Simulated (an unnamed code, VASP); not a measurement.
## ZnIn2Ga2O7 (glassy ZnIn2Ga2O7): VASP beside the unnamed code

Aim: how closely do two programs agree when they are given the same cell, functional and k mesh? Of the first pair: The structure shown is the start of the unnamed-code relaxation below; VASP solves that cell, so the two are compared at the walk's first step.

Main program and level: unnamed code; plane waves, with VASP 6.6.1 beside it; LDA.

## 1. Starting point

The cell holds 180 atoms: 30 Ga, 30 In, 105 O and 15 Zn. Cell: a = 12.636 Å, b = 12.961 Å, c = 12.921 Å, α = 91.0°, β = 90.7°, γ = 88.4°. As first built, before any earlier steps moved the atoms or strained the cell (in the runner's words): 180 atoms (30 Fe, 30 Sc, 105 O, 15 Zn) placed at random at 4.03 g/cm^3, melted at 4500 K for 20 ps at fixed volume with the Morse and Coulomb pair potential with partial charges (Pedone, Malavasi, Menziani, Cormack and Segre, J. Phys. Chem. B 110, 11780 (2006)). Quenched from 4500 K to 300 K at 20 K/ps and fixed volume, held 5 ps. Then Fe was replaced by Ga, Sc was replaced by In (the potential has no terms for the new elements, so the cell is a start for a DFT relaxation).

## 2. The unnamed code: relaxation, LDA

The unnamed code runs on its default PAW (the set named soft_2) files.

The two programs are compared at the cell with which this relaxation starts, whose forces are those of its first step.

Input file input.yaml:

```yaml
crystal:
  lattice:
    - [12.63423, 0.18201, -0.07842]
    - [0.18525, 12.9589, -0.10858]
    - [-0.07951, -0.10936, 12.91986]
  atoms:
    - { symbol: Ga, position: [0.26491, 0.63098, 0.77752] }
    - { symbol: Ga, position: [0.47284, 0.07713, 0.88517] }
    - { symbol: Ga, position: [0.29943, 0.87533, 0.16117] }
    - { symbol: Ga, position: [0.04524, 0.99561, 0.90611] }
    - { symbol: Ga, position: [0.84932, 0.24696, 0.09039] }
    - { symbol: Ga, position: [0.35434, 0.67375, 0.00436] }
    - { symbol: Ga, position: [0.49516, 0.89169, 0.0275] }
    - { symbol: Ga, position: [0.06149, 0.80206, 0.7345] }
    - { symbol: Ga, position: [0.66113, 0.11758, 0.69074] }
    - { symbol: Ga, position: [0.72438, 0.90923, 0.50509] }
    - { symbol: Ga, position: [0.3199, 0.91808, 0.4018] }
    - { symbol: Ga, position: [0.91113, 0.06445, 0.24016] }
    - { symbol: Ga, position: [0.10987, 0.11491, 0.345] }
    - { symbol: Ga, position: [0.52186, 0.01474, 0.4612] }
    - { symbol: Ga, position: [0.2604, 0.05184, 0.9866] }
    - { symbol: Ga, position: [0.27496, 0.25285, 0.18289] }
    - { symbol: Ga, position: [0.51181, 0.92223, 0.66415] }
    - { symbol: Ga, position: [0.70528, 0.01831, 0.32187] }
    - { symbol: Ga, position: [0.90945, 0.82986, 0.32441] }
    - { symbol: Ga, position: [0.95826, 0.68001, 0.14295] }
    - { symbol: Ga, position: [0.80005, 0.11937, 0.88406] }
    - { symbol: Ga, position: [0.69159, 0.75052, 0.69774] }
    - { symbol: Ga, position: [0.14136, 0.78022, 0.97866] }
    - { symbol: Ga, position: [0.73054, 0.6807, 0.32848] }
    - { symbol: Ga, position: [0.60852, 0.68282, 0.10147] }
    - { symbol: Ga, position: [0.04225, 0.2096, 0.87048] }
    - { symbol: Ga, position: [0.51047, 0.77197, 0.47404] }
    - { symbol: Ga, position: [0.53572, 0.87389, 0.26969] }
    - { symbol: Ga, position: [0.91098, 0.40516, 0.91907] }
    - { symbol: Ga, position: [0.92188, 0.30166, 0.33375] }
[... 144 atom lines left out ...]
    - { symbol: Zn, position: [0.04523, 0.59916, 0.90866] }
    - { symbol: Zn, position: [0.18768, 0.63116, 0.1591] }
    - { symbol: Zn, position: [0.81761, 0.61596, 0.97394] }
    - { symbol: Zn, position: [0.58115, 0.57689, 0.87893] }
    - { symbol: Zn, position: [0.60847, 0.39416, 0.67793] }
    - { symbol: Zn, position: [0.84217, 0.92865, 0.73712] }
kpoints:
  mp_grid: { grid: [1, 1, 1] }
hamiltonian:
  xc: lda
scf:
  occupations: { method: fermi_dirac, width: 0.05 }
output:
  forces: true
  eigenvalues: true
  stress: true
relax:
  f_tol: 0.05
  max_steps: 70
```

Launch:

```
$ dft run input.yaml --threads 16 --pin off --max-ram 31232MiB --backend cpu --events-out ev --progress --plain --runs-dir out
```

Numbers of over 12 decimals in the logs are rounded to 6 here.

Output:

```text
Warning: output.stress: scf.convergence.dr2_threshold = 1e-7 eV (the SCF's general default) is looser than the 1.08e-8 eV advised for a printed stress (1e-10 eV for each atom of the cell: 180, of which 108 are counted). What an SCF threshold leaves in a stress goes as its square root, and in the free energy as the threshold itself, and one threshold admits the most on a small cell: [figures from the program's tests c [...]
Engine: dft, aarch64-unknown-linux-gnu
Pseudopotentials: kind: paw
Pseudopotential: Ga, paw, valence charge 13, recommended cutoff 420 eV (normal), Ga.paw
Pseudopotential: In, paw, valence charge 13, recommended cutoff 420 eV (normal), In.paw
Pseudopotential: O, paw, valence charge 6, recommended cutoff 420 eV (normal), O.paw
Pseudopotential: Zn, paw, valence charge 12, recommended cutoff 420 eV (normal), Zn.paw
Functional definition: SPW92
  exchange = slater_x
  correlation = pw_c
Crystal: 180 atoms, lattice volume = 2114.650 Å³
Basis set: ecut = 420 eV, 41345 PW (Γ)
Bands: 975, of which v1, the nominal top of the filled ones, is band 795 counted from 1 (794 counted from 0)
Symmetry: 1 space group operations
Space group: P1 (ITA 1), of the structure as read, at distance tolerance 1.3e-4 Å
k-points: 1
Non-local potential: Ga, projectors of the file, l = 0: 2, l = 1: 2, l = 2: 3, l = 3: 1
Non-local potential: In, projectors of the file, l = 0: 2, l = 1: 2, l = 2: 2, l = 3: 2
Non-local potential: O, projectors of the file, l = 0: 2, l = 1: 2, l = 2: 1
Non-local potential: Zn, projectors of the file, l = 0: 2, l = 1: 2, l = 2: 3, l = 3: 1
PAW form: soft (Blöchl's): semilocal exchange-correlation on the pseudo side does not see the compensation charge
PAW frozen core: Ga, regenerated for the run's functional, and the local potential with it (the file was generated under x = pbe(κ = 0.804, μ = 0.219515), c = pbe(β = 0.066725))
PAW frozen core: In, regenerated for the run's functional, and the local potential with it (the file was generated under x = pbe(κ = 0.804, μ = 0.219515), c = pbe(β = 0.066725))
PAW frozen core: O, regenerated for the run's functional, and the local potential with it (the file was generated under x = pbe(κ = 0.804, μ = 0.219515), c = pbe(β = 0.066725))
PAW frozen core: Zn, regenerated for the run's functional, and the local potential with it (the file was generated under x = pbe(κ = 0.804, μ = 0.219515), c = pbe(β = 0.066725))
PAW one-centre angular grid: Ga, 590 points (default); XC on 64 Gauss nodes
PAW one-centre angular grid: In, 590 points (default); XC on 64 Gauss nodes
PAW one-centre angular grid: O, 110 points (default); XC on 64 Gauss nodes
PAW one-centre angular grid: Zn, 590 points (default); XC on 64 Gauss nodes
Initial density: superposition of atomic densities (neutral atoms: chi_scale 0, normalization atom), corrected by the library's trained network
Initial wavefunctions: pseudopotential atomic-orbital guess
Functional: x = slater, c = lda
SCF iter   1: F=—  HF=-381946.139740 eV  |F-HF|=—  |Δ(HF+E_count)|=         —  Δρ=1.92e-2  dr2=6.59e0  ethr=1.77e-3  ⟨swp⟩=5.0  Hψ=3382  notcnv=0  defer=138
preconditioner: auto → Resta (q_TF=auto, 2.602 Å⁻¹)  ε∞=5.1  [insulator: Δε(μ)=1.006 eV  Ē_g=15.899 eV  σ=0.050 eV  W_gap=1.00  n_scr=632 (ndim 8)  ℏωp=32.2 eV  f_vac=0.063  D(μ)=0.01/eV (n_scr^D=0)  ε∞_Penn≈5.1]
SCF iter   2: F=—  HF=-381944.297706 eV  |F-HF|=—  |Δ(HF+E_count)|=    1.84e0  Δρ=4.67e-3  dr2=2.27e-1  ethr=4.14e-4  ⟨swp⟩=3.0  Hψ=1923  notcnv=0  defer=173
SCF iter   3: F=—  HF=-381944.227792 eV  |F-HF|=—  |Δ(HF+E_count)|=   6.99e-2  Δρ=2.10e-3  dr2=6.96e-2  ethr=1.43e-5  ⟨swp⟩=2.0  Hψ=1486  notcnv=0  defer=173
SCF iter   4: F=—  HF=-381944.208982 eV  |F-HF|=—  |Δ(HF+E_count)|=   1.88e-2  Δρ=7.50e-4  dr2=9.22e-3  ethr=4.37e-6  ⟨swp⟩=2.0  Hψ=1494  notcnv=0  defer=173
[...]
- { symbol: O, position: [0.583651, 0.246583, 0.635822] }
    - { symbol: O, position: [0.735888, 0.226228, 0.800171] }
    - { symbol: O, position: [0.358435, 0.213780, 0.305793] }
    - { symbol: O, position: [0.631533, 0.966365, 0.204776] }
    - { symbol: O, position: [0.046799, 0.738065, 0.863583] }
    - { symbol: O, position: [0.254143, 0.760275, 0.087070] }
    - { symbol: O, position: [0.559879, 0.179540, 0.169937] }
    - { symbol: O, position: [0.841696, 0.930438, 0.247233] }
    - { symbol: O, position: [0.277046, 0.552322, 0.062316] }
    - { symbol: O, position: [0.230563, 0.825723, 0.482086] }
    - { symbol: O, position: [0.269624, 0.135091, 0.622309] }
    - { symbol: O, position: [0.042879, 0.572111, 0.219917] }
    - { symbol: O, position: [0.791197, 0.559613, 0.393995] }
    - { symbol: O, position: [0.753156, 0.324661, 0.169123] }
    - { symbol: O, position: [0.611111, 0.661857, 0.420449] }
    - { symbol: O, position: [0.171397, 0.529244, 0.833763] }
    - { symbol: O, position: [0.371843, 0.722491, 0.728121] }
    - { symbol: O, position: [0.971277, 0.721763, 0.652980] }
    - { symbol: O, position: [0.744421, 0.186562, 4.4820014675801476e-5] }
    - { symbol: O, position: [0.941909, 0.102402, 0.879700] }
    - { symbol: O, position: [0.779345, 0.967094, 0.0088763] }
    - { symbol: O, position: [0.436918, 0.989249, 0.331750] }
    - { symbol: O, position: [0.163320, 0.178373, 0.231316] }
    - { symbol: O, position: [0.871303, 0.541093, 0.100720] }
[...]
- { symbol: O, position: [0.363694, 0.328920, 0.488223] }
    - { symbol: O, position: [0.602844, 0.116719, 0.377435] }
    - { symbol: O, position: [0.797348, 0.791917, 0.422048] }
    - { symbol: O, position: [0.357604, 0.524787, 0.717331] }
    - { symbol: O, position: [0.571424, 0.007111, 0.978223] }
    - { symbol: O, position: [0.765776, 0.116318, 0.233389] }
    - { symbol: O, position: [0.387688, 0.968594, 0.948867] }
    - { symbol: O, position: [0.862817, 0.747640, 0.042669] }
    - { symbol: Zn, position: [0.035472, 0.384852, 0.524676] }
    - { symbol: Zn, position: [0.567874, 0.235079, 0.487863] }
    - { symbol: Zn, position: [0.917702, 0.813299, 0.918678] }
    - { symbol: Zn, position: [0.879974, 0.753490, 0.542087] }
    - { symbol: Zn, position: [0.472985, 0.115541, 0.269010] }
    - { symbol: Zn, position: [0.420379, 0.435627, 0.829330] }
    - { symbol: Zn, position: [0.294748, 0.261412, 0.851279] }
    - { symbol: Zn, position: [0.287785, 0.803889, 0.621493] }
    - { symbol: Zn, position: [0.082874, 0.925641, 0.151617] }
    - { symbol: Zn, position: [0.044679, 0.598826, 0.908519] }
    - { symbol: Zn, position: [0.188488, 0.629892, 0.160176] }
    - { symbol: Zn, position: [0.816892, 0.617409, 0.975667] }
    - { symbol: Zn, position: [0.581069, 0.576125, 0.878871] }
    - { symbol: Zn, position: [0.608298, 0.392882, 0.676774] }
    - { symbol: Zn, position: [0.842209, 0.927060, 0.736386] }
```

Run time: 3.1 min. Hardware: 16 threads of Arm Neoverse V1, shared host; peak memory 4.9 GiB.

## 3. VASP: single point, LDA, start cell, pair 1

The same cell, functional (in two slightly different forms), mesh and smearing now go to VASP, with its own data sets.

Lines of VASP's logs that name or quote its potential files are left out.

Input file INCAR:

```
SYSTEM = ZnIn2Ga2O7
PREC = Accurate
ENCUT = 520
EDIFF = 1E-06
NELM = 120
ISMEAR = -1
SIGMA = 0.05
LREAL = Auto
ALGO = Normal
GGA = PW92
NBANDS = 922
LORBIT = 11
LWAVE = .FALSE.
LCHARG = .FALSE.
ISIF = 2
LASPH = .TRUE.
GGA_COMPAT = .FALSE.
EFERMI = MIDGAP
```

Input file POSCAR:

```
ZnIn2Ga2O7
1.0
   12.6342300000      0.1820100000     -0.0784200000
    0.1852500000     12.9589000000     -0.1085800000
   -0.0795100000     -0.1093600000     12.9198600000
Ga In O Zn
30 30 105 15
Direct
    0.2649098280      0.6309805353      0.7775228288
    0.4728417276      0.0771315561      0.8851686622
    0.2994293876      0.8753309825      0.1611723881
    0.0452427734      0.9956136608      0.9061128890
    0.8493226697      0.2469576713      0.0903894119
    0.3543416740      0.6737518763      0.0043609956
    0.4951628416      0.8916869812      0.0274964313
    0.0614931080      0.8020613116      0.7344979053
    0.6611276931      0.1175800326      0.6907437444
    0.7243833215      0.9092277860      0.5050929416
    0.3198986006      0.9180806909      0.4017978252
    0.9111323333      0.0644521398      0.2401612100
    0.1098716563      0.1149118993      0.3450032175
    0.5218631285      0.0147429492      0.4611989059
    0.2603990237      0.0518407798      0.9866011987
    0.2749594694      0.2528498181      0.1828902755
    0.5118130575      0.9222292592      0.6641536389
    0.7052824351      0.0183064213      0.3218685001
    0.9094470000      0.8298581647      0.3244094621
    0.9582612859      0.6800129470      0.1429491230
    0.8000470704      0.1193669195      0.8840576099
    0.6915928720      0.7505211263      0.6977417942
    0.1413601896      0.7802203026      0.9786562537
    0.7305405389      0.6807025870      0.3284787665
    0.6085194540      0.6828233869      0.1014686737
    0.0422489636      0.2096015781      0.8704793785
    0.5104690127      0.7719737579      0.4740416607
    0.5357235627      0.8738925839      0.2696932241
    0.9109791087      0.4051579979      0.9190680887
    0.9218807837      0.3016620053      0.3337534889
[... 144 atom lines left out ...]
    0.0452305884      0.5991588027      0.9086633791
    0.1876827993      0.6311599771      0.1590999775
    0.8176066986      0.6159625997      0.9739422824
    0.5811525383      0.5768887693      0.8789269051
    0.6084726689      0.3941607638      0.6779264173
    0.8421704593      0.9286535049      0.7371191487
```

Input file KPOINTS:

```
Automatic mesh
0
Gamma
1 1 1
0 0 0
```

PAW data sets: Ga_d, In_d, O and Zn (LDA family, release 64).

Launch:

```
$ export OMP_NUM_THREADS=3
$ mpirun -np 1 vasp_gam
```

Output:

```text
[banner, memory and clock lines left out]
running    1 mpi-ranks, on    1 nodes
[...]
Offloading initialized ...    1 GPUs detected
[...]
|                                                                             |
|               ----> ADVICE to this user running VASP <----                  |
|                                                                             |
|     You enforced a specific xc type in the INCAR file but a different       |
|     [... a line on the potential file left out ...]
|     I HOPE YOU KNOW WHAT YOU ARE DOING!                                     |
|                                                                             |

 LDA part: xc-table for (Slater(with rela. corr.)+PW92), standard interpolation
 POSCAR, INCAR and KPOINTS ok, starting setup
[...]
entering main loop
       N       E                     dE             d eps       ncg     rms          rms(c)
DAV:   1     0.432554435230E+05    0.43255E+05   -0.60394E+05  1844   0.324E+03
DAV:   2     0.109443686033E+05   -0.32311E+05   -0.30769E+05  1844   0.991E+02
DAV:   3     0.762680418116E+03   -0.10182E+05   -0.96339E+04  2156   0.411E+02
DAV:   4    -0.109201598776E+04   -0.18547E+04   -0.17927E+04  2136   0.182E+02
[...]
DAV:  25    -0.112385688870E+04    0.34336E-05   -0.28252E-05  2544   0.243E-02    0.130E-02
DAV:  26    -0.112385688967E+04   -0.96331E-06   -0.15387E-05  1896   0.903E-03    0.140E-02
DAV:  27    -0.112385688957E+04    0.98698E-07   -0.25047E-06  1232   0.512E-03
   1 F= -.11238569E+04 E0= -.11238569E+04  d E =-.634996E-04
```

From OUTCAR (step 3):

```text
  Total       12.3707789     13.6577451     13.5172225    -23.2506258     -0.7390564     -0.3610941
  in kB        9.3727947     10.3478723     10.2414045    -17.6159758     -0.5599505     -0.2735851
  external PRESSURE =       9.9873572 kB  Pullay stress =       0.0000000 kB

  FREE ENERGIE OF THE ION-ELECTRON SYSTEM (eV)
  ---------------------------------------------------
  free  energy   TOTEN  =     -1123.8568895663 eV

  energy  without entropy=    -1123.8568260667  energy(sigma->0) =    -1123.85685782

[... 3 further parts left out ...]
[key lines of the parts left out:]
E-fermi :   4.6933
```

The run ends at a pressure of 1.00 GPa, with forces up to 0.39 eV/Å.

## 4. Differences

Known differences besides the potentials themselves: the two LDA forms differ slightly; the cutoff is 420 eV in the unnamed code and 520 eV in VASP (PREC = Accurate, projectors in real space); VASP's log shows a relativistic correction to its local exchange, the unnamed code's none. Total energies have different zeros and are not compared.

Forces on 10 of the 180 atoms, those with the largest forces and the largest differences (eV/Å; atoms numbered as in POSCAR):

```csv
atom,"unnamed code x, y, z","VASP x, y, z"
Ga3,"0.113, -0.221, 0.075","0.142, -0.237, 0.080"
In38,"0.173, 0.200, 0.060","0.156, 0.186, 0.054"
In45,"-0.165, -0.180, 0.046","-0.187, -0.205, 0.054"
In58,"0.030, 0.051, 0.362","0.035, 0.075, 0.367"
O110,"-0.007, 0.097, -0.035","-0.096, 0.082, 0.039"
O112,"-0.016, -0.050, 0.112","0.081, -0.003, 0.134"
O122,"0.259, 0.124, -0.140","0.272, 0.103, -0.160"
O132,"-0.178, 0.209, -0.146","-0.231, 0.266, -0.157"
O143,"-0.095, -0.257, -0.057","-0.067, -0.176, -0.106"
O147,"0.104, -0.012, -0.056","0.179, -0.085, -0.069"
```

The forces differ by 29 meV/Å r.m.s., which is 32.3 % of the r.m.s. force of 0.091 eV/Å (both taken over all components).

## 5. The unnamed code: relaxation, LDA

This run makes the geometry at which the two programs are then compared.

The structure compared here is the end of the unnamed-code relaxation.

This is the run of step 2 again, met here at its other cell.

(Continued in part 2 of 2.)

[Lines on the potential files, build, host, timing and source positions are cut from VASP's logs without a mark.]

[Logs are printed without paths, hosts, clocks, repeated set-up lines and the standing remarks that a program may print on its own settings, such as how far it seeks lower states.]

[Hosts, paths, dates, database ids (printed as entryN), source tags and the programs' standing remarks are cut or masked in the printed files.]

[VASP runs that did not converge can be left out without a line of their own.]
